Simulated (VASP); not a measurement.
# CdPd (P4/mmm) in VASP: single point with r2SCAN

Aim: the single point of CdPd with r2SCAN.

All numbers are computed with VASP 6.6.1; they aren't measurements. Logs are shortened: lines on timing, memory, paths and dates and some standing lists are left out, and cuts for length are marked.

## 1. The crystal as given

Symmetry: P4/mmm, No. 123, tetragonal system. Conventional cell: a = 3.029 Å, b = 3.029 Å, c = 3.633 Å, α = 90.00°, β = 90.00°, γ = 90.00°. Cd (site symmetry 4/mmm) is surrounded by 8 Pd at 2.81 Å and 4 Cd at 3.03 Å. Pd (site symmetry 4/mmm) is surrounded by 8 Cd at 2.81 Å and 4 Pd at 3.03 Å.

## 2. Single point, r2SCAN

File POSCAR:

```
CdPd
1.0
    3.0294850000      0.0000000000      0.0000000000
    0.0000000000      3.0294850000      0.0000000000
    0.0000000000      0.0000000000      3.6332610000
Cd Pd
1 1
Direct
    0.0000000000      0.0000000000      0.0000000000
    0.5000000000      0.5000000000      0.5000000000
```

File INCAR.step1:

```
SYSTEM = CdPd
PREC     = Accurate       ! precision mode
ENCUT    = 520            ! plane-wave cutoff, eV
ISMEAR   = -1             ! smearing method
SIGMA    = 0.1            ! smearing width, eV
LREAL    = .False.        ! projectors in reciprocal space
LASPH    = .True.         ! aspherical terms in the spheres
NELM     = 80             ! most SCF steps
NBANDS   = 18             ! bands
GGA      = PE             ! functional
ALGO     = Normal         ! electronic algorithm
EDIFF    = 1E-4           ! SCF threshold, eV
LWAVE    = .True.         ! write WAVECAR
LCHARG   = .False.        ! write CHGCAR
```

File INCAR.step2:

```
SYSTEM = CdPd
PREC     = Accurate       ! precision mode
ENCUT    = 520            ! plane-wave cutoff, eV
EDIFF    = 1E-6           ! SCF threshold, eV
ISMEAR   = -1             ! smearing method
SIGMA    = 0.1            ! smearing width, eV
LREAL    = .False.        ! projectors in reciprocal space
LASPH    = .True.         ! aspherical terms in the spheres
NELM     = 80             ! most SCF steps
ALGO     = Normal         ! electronic algorithm
ISIF     = 2              ! what is computed and relaxed
LWAVE    = .False.        ! write WAVECAR
LCHARG   = .False.        ! write CHGCAR
METAGGA  = R2SCAN         ! meta-GGA
LMIXTAU  = .True.       
NBANDS   = 18             ! bands
ISTART   = 1
```

File KPOINTS:

```
regular mesh
0
Gamma
  11 11 9
  0 0 0
```

Potentials or basis: VASP PAW PBE potentials, release 64 (Cd, Pd).

On the command line:

```
$ cat potpaw_PBE.64/Cd/POTCAR potpaw_PBE.64/Pd/POTCAR > POTCAR
$ cp INCAR.step1 INCAR
$ mpirun -np 1 vasp_std > vasp.out
$ cp INCAR.step2 INCAR
$ mpirun -np 1 vasp_std > vasp.out
```

OUTCAR:

```text
SYSTEM = CdPd
   PREC = Accurate
   ENCUT = 520
   EDIFF = 1E-6
   ISMEAR = -1
   LREAL = .False.
   LASPH = .True.
   NELM = 80
   ISIF = 2
   METAGGA = R2SCAN
   ISTART = 1

 ion  position               nearest neighbor table
   1  0.000  0.000  0.000-   2 2.81   2 2.81   2 2.81   2 2.81   2 2.81   2 2.81   2 2.81   2 2.81

   2  0.500  0.500  0.500-   1 2.81   1 2.81   1 2.81   1 2.81   1 2.81   1 2.81   1 2.81   1 2.81

  LATTYP: Found a simple tetragonal cell.
 ALAT       =     3.0294850000
 C/A-ratio  =     1.1992998810

  Lattice vectors:

 A1 = (   3.0294850000,   0.0000000000,   0.0000000000)
 A2 = (   0.0000000000,   3.0294850000,   0.0000000000)
 A3 = (   0.0000000000,   0.0000000000,   3.6332610000)

Analysis of symmetry for initial positions (statically):
=====================================================================
 Subroutine PRICEL returns:
 Original cell was already a primitive cell.

 Routine SETGRP: Setting up the symmetry group for a
 simple tetragonal supercell.

 Subroutine GETGRP returns: Found 16 space group operations
 (whereof 16 operations were pure point group operations)
 out of a pool of 16 trial point group operations.

The static configuration has the point symmetry D_4h.

Analysis of symmetry for dynamics (positions and initial velocities):
=====================================================================
 Subroutine PRICEL returns:
 Original cell was already a primitive cell.

 Routine SETGRP: Setting up the symmetry group for a
 simple tetragonal supercell.

 Subroutine GETGRP returns: Found 16 space group operations
 (whereof 16 operations were pure point group operations)
 out of a pool of 16 trial point group operations.

The dynamic configuration has the point symmetry D_4h.

 Subroutine INISYM returns: Found 16 space group operations
 (whereof 16 operations are pure point group operations),
 and found     1 'primitive' translations

----------------------------------------------------------------------------------------

                                     Primitive cell

  volume of cell :      33.3453

  direct lattice vectors                    reciprocal lattice vectors
     3.029485000  0.000000000  0.000000000     0.330089108  0.000000000  0.000000000
     0.000000000  3.029485000  0.000000000     0.000000000  0.330089108  0.000000000
     0.000000000  0.000000000  3.633261000     0.000000000  0.000000000  0.275234837

  length of vectors
     3.029485000  3.029485000  3.633261000     0.330089108  0.330089108  0.275234837

  position of ions in fractional coordinates (direct lattice)
     0.000000000  0.000000000  0.000000000
     0.500000000  0.500000000  0.500000000

  ion indices of the primitive-cell ions
   primitive index   ion index
                 1           1
                 2           2

----------------------------------------------------------------------------------------

 KPOINTS: regular mesh

Automatic generation of k-mesh.
 Grid dimensions read from file:
 generate k-points for:   11   11    9

 Generating k-lattice:

  Cartesian coordinates                     Fractional coordinates (reciprocal lattice)
     0.030008101  0.000000000  0.000000000     0.090909091  0.000000000  0.000000000
     0.000000000  0.030008101  0.000000000     0.000000000  0.090909091  0.000000000
     0.000000000  0.000000000  0.030581649     0.000000000  0.000000000  0.111111111

  Length of vectors
     0.030008101  0.030008101  0.030581649

  Shift w.r.t. Gamma in fractional coordinates (k-lattice)
     0.000000000  0.000000000  0.000000000

 Subroutine IBZKPT returns following result:
 ===========================================

 Found    105 irreducible k-points:

 Following reciprocal coordinates:
            Coordinates               Weight
  0.000000  0.000000  0.000000      1.000000
  0.090909  0.000000  0.000000      4.000000
  0.181818  0.000000  0.000000      4.000000
  0.272727  0.000000  0.000000      4.000000
  0.363636  0.000000  0.000000      4.000000
  0.454545  0.000000  0.000000      4.000000
[... 16 lines left out ...]
  0.090909  0.000000  0.111111      8.000000
  0.181818  0.000000  0.111111      8.000000
 [... further k-points ...]
   k-points           NKPTS =    105   k-points in BZ     NKDIM =    105   number of bands    NBANDS=     18
   number of dos      NEDOS =    301   number of ions     NIONS =      2
   total plane-waves  NPLWV =  16128
   dimension x,y,z NGX =    24 NGY =   24 NGZ =   28
   dimension x,y,z NGXF=    48 NGYF=   48 NGZF=   56
   ions per type =               1   1
   NGX,Y,Z   is equivalent  to a cutoff of  13.17, 13.17, 12.81 a.u.
   NGXF,Y,Z  is equivalent  to a cutoff of  26.34, 26.34, 25.62 a.u.
 SYSTEM =  CdPd
   PREC   = accura    normal or accurate (medium, high low for compatibility)
   ISTART =      1    job   : 0-new  1-cont  2-samecut
   ICHARG =      0    charge: 1-file 2-atom 10-const
   ISPIN  =      1    spin polarized calculation?
   LNONCOLLINEAR =      F non collinear calculations
   LSORBIT =      F    spin-orbit coupling
   LASPH  =      T    aspherical Exc in radial PAW
   ENCUT  =  520.0 eV  38.22 Ry    6.18 a.u.   5.63  5.63  6.76*2*pi/ulx,y,z
   NELM   =     80;   NELMIN=  2; NELMDL=  0     # of ELM steps
   EDIFF  = 0.1E-05   stopping-criterion for ELM
   LREAL  =      F    real-space projection
   EDIFFG = 0.1E-04   stopping-criterion for IOM
   NSW    =      0    number of steps for IOM
   IBRION =     -1    ionic relax: 0-MD 1-quasi-New 2-CG
   NFREE  =      0    steps in history (QN), initial steepest desc. (CG)
   ISIF   =      2    stress and relaxation
   ISYM   =      2    0-nonsym 1-usesym 2-fastsym
   POTIM  = 0.5000    time-step for ionic-motion
   TEBEG  =    0.0;   TEEND  =   0.0 temperature during run
   PSTRESS=    0.0 pullay stress
   NELECT =      22.0000    total number of electrons
   NUPDOWN=      -1.0000    fix difference up-down
   EMIN   =  10.00;   EMAX   =-10.00  energy-range for DOS
   EFERMI =   0.00;   METHOD = LEGACY
   ISMEAR =    -1;   SIGMA  =   0.10  broadening in eV -4-tet -1-fermi 0-gaus
   EFERMI_NEDOS =   21; number of points for ismear=-14 and -15
   IALGO  =     38    algorithm
   IMIX   =      4    mixing-type and parameters
     AMIX     =   0.40;   BMIX     =  1.00
     AMIX_MAG =   1.60;   BMIX_MAG =  1.00
  volume/ion in A,a.u.               =      16.67       112.51
  Fermi-wavevector in a.u.,A,eV,Ry     =   1.425184  2.693208 27.635472  2.031150
  Thomas-Fermi vector in A             =   2.545595
   LORBIT       =      0    0 simple, 1 ext, 2 COOP (PROOUT), +10 PAW based schemes
   METAGGA = R2SCAN    functional components
   LHFCALC =     F    Hartree Fock is set to
   AEXX    =    0.0000 exact exchange contribution
   IVDW    =     0    specifies the selected vdW correction
   LEPSILON=     F    determine dielectric tensor
   LRPA    =     F    only Hartree local field effects (RPA)
 non-spin polarized calculation
  energy-cutoff  :      520.00
  volume of cell :       33.35
 maximum number of plane-waves:       910
 NGX is ok and might be reduce to    24
   NGX = 11   NGY = 11   NGZ = 13

 number of electron      21.9999995 magnetization

 Free energy of the ion-electron system (eV)
  ---------------------------------------------------
  ext. energy  EPLUGINS =         0.00000000
  ---------------------------------------------------
  free energy    TOTEN  =       -43.94278614 eV

  energy without entropy =      -43.92847110  energy(sigma->0) =      -43.93562862

 E-fermi :   6.3636     XC(G=0): -13.3261

 val. band max:        6.3099242754   @ k =   0.4545   0.0909   0.4444
 cond. band min:       6.3723858626   @ k =   0.4545   0.0000   0.3333
 fundamental gap:      0.0624615872
 Fermi energy:         6.3635834050

 k-point     1 :       0.0000    0.0000    0.0000
  band No.  band energies     occupation
      1      -3.5715      2.00000
      2      -3.3748      2.00000
      3      -2.5242      2.00000
      4      -2.4968      2.00000
      5      -2.4968      2.00000
      6      -2.2620      2.00000
[... 10 lines left out ...]
     17      21.8450      0.00000
     18      23.4375      0.00000

 k-point     2 :       0.0909    0.0000    0.0000
  band No.  band energies     occupation
      1      -3.5227      2.00000
      2      -3.3165      2.00000
      3      -2.5301      2.00000
      4      -2.4838      2.00000
      5      -2.3726      2.00000
      6      -2.2914      2.00000
[... 10 lines left out ...]
     17      23.0442      0.00000
     18      23.4894      0.00000

 k-point     3 :       0.1818    0.0000    0.0000
  band No.  band energies     occupation
      1      -3.4260      2.00000
      2      -3.1424      2.00000
      3      -2.6183      2.00000
      4      -2.4486      2.00000
      5      -2.3695      2.00000
      6      -1.9009      2.00000
[... 10 lines left out ...]
     17      23.2705      0.00000
     18      23.7892      0.00000

 k-point     4 :       0.2727    0.0000    0.0000
  band No.  band energies     occupation
      1      -3.3269      2.00000
      2      -2.9117      2.00000
      3      -2.7313      2.00000
      4      -2.4699      2.00000
      5      -2.4017      2.00000
      6      -1.1024      2.00000
[... 375 lines left out ...]
      4      -2.4932      2.00000
      5      -2.3418      2.00000
      6      -2.2566      2.00000
[... 10 lines left out ...]
     17      21.8164      0.00000
     18      23.5042      0.00000

 k-point    23 :       0.0909    0.0000    0.1111
  band No.  band energies     occupation
      1      -3.5080      2.00000
      2      -3.2790      2.00000
      3      -2.5554      2.00000
      4      -2.4843      2.00000
      5      -2.2862      2.00000
      6      -2.1663      2.00000
[... 10 lines left out ...]
     17      22.8914      0.00000
     18      23.4836      0.00000

 k-point    24 :       0.1818    0.0000    0.1111
  band No.  band energies     occupation
      1      -3.4142      2.00000
      2      -3.1018      2.00000
      3      -2.6632      2.00000
      4      -2.4644      2.00000
      5      -2.3604      2.00000
      6      -1.6914      2.00000
[... 10 lines left out ...]
     17      22.2231      0.00000
     18      24.1971      0.00000

 [... further k-points ...]

------------------------ aborting loop because EDIFF is reached ----------------------------------------

  FORCE on cell =-STRESS in cart. coord.  units (eV):
  Direction    XX          YY          ZZ          XY          YZ          ZX
  --------------------------------------------------------------------------------------
  -------------------------------------------------------------------------------------
  Total        0.6076551      0.6076551      0.7138331      0.0000000     -0.0000000     -0.0000000
  in kB       29.1966811     29.1966811     34.2983374      0.0000000     -0.0000000     -0.0000000
  external PRESSURE =      30.8972332 kB  Pullay stress =       0.0000000 kB

 VOLUME and BASIS-vectors are now :
 -----------------------------------------------------------------------------
  energy-cutoff  :      520.00
  volume of cell :       33.35
      direct lattice vectors                 reciprocal lattice vectors
     3.029485000  0.000000000  0.000000000     0.330089108  0.000000000  0.000000000
     0.000000000  3.029485000  0.000000000     0.000000000  0.330089108  0.000000000
     0.000000000  0.000000000  3.633261000     0.000000000  0.000000000  0.275234837

 POSITION                                       TOTAL-FORCE (eV/Angst)
 -----------------------------------------------------------------------------------
      0.00000      0.00000      0.00000         0.000000      0.000000      0.000000
      1.51474      1.51474      1.81663         0.000000      0.000000      0.000000
 -----------------------------------------------------------------------------------
    total drift:                                0.000000      0.000000     -0.000000

  FREE ENERGIE OF THE ION-ELECTRON SYSTEM (eV)
  ---------------------------------------------------
  free  energy   TOTEN  =       -43.9427861431 eV

  energy  without entropy=      -43.9284710976  energy(sigma->0) =      -43.93562862
```

It took 97 s on 1 thread of AMD EPYC 9R45 (Zen 5), shared host; peak memory 0.16 GiB.

Results:

```yaml
Free_energy: -43.9428 eV
Pressure: 3.1 GPa
Band_gap_on_the_k_mesh: none (metal or under the smearing width)
```

Stress tensor (GPa, compression positive):
```
2.92 0.00 0.00
0.00 2.92 0.00
0.00 0.00 3.43
```

Levels at points of the mesh, in eV from the Fermi level:
| k point | band 7 | band 8 | band 9 | band 10 | band 11 | band 12 | band 13 | band 14 | band 15 | band 16 |
| --- | --- | --- | --- | --- | --- | --- | --- | --- | --- | --- |
| (0.00, 0.00, 0.00) | -3.74 | -3.38 | -1.90 | -1.90 | -1.63 | 3.32 | 8.65 | 8.65 | 9.64 | 15.06 |

Caveat: the PAW data sets were made with another functional, which shifts forces and pressure a little.
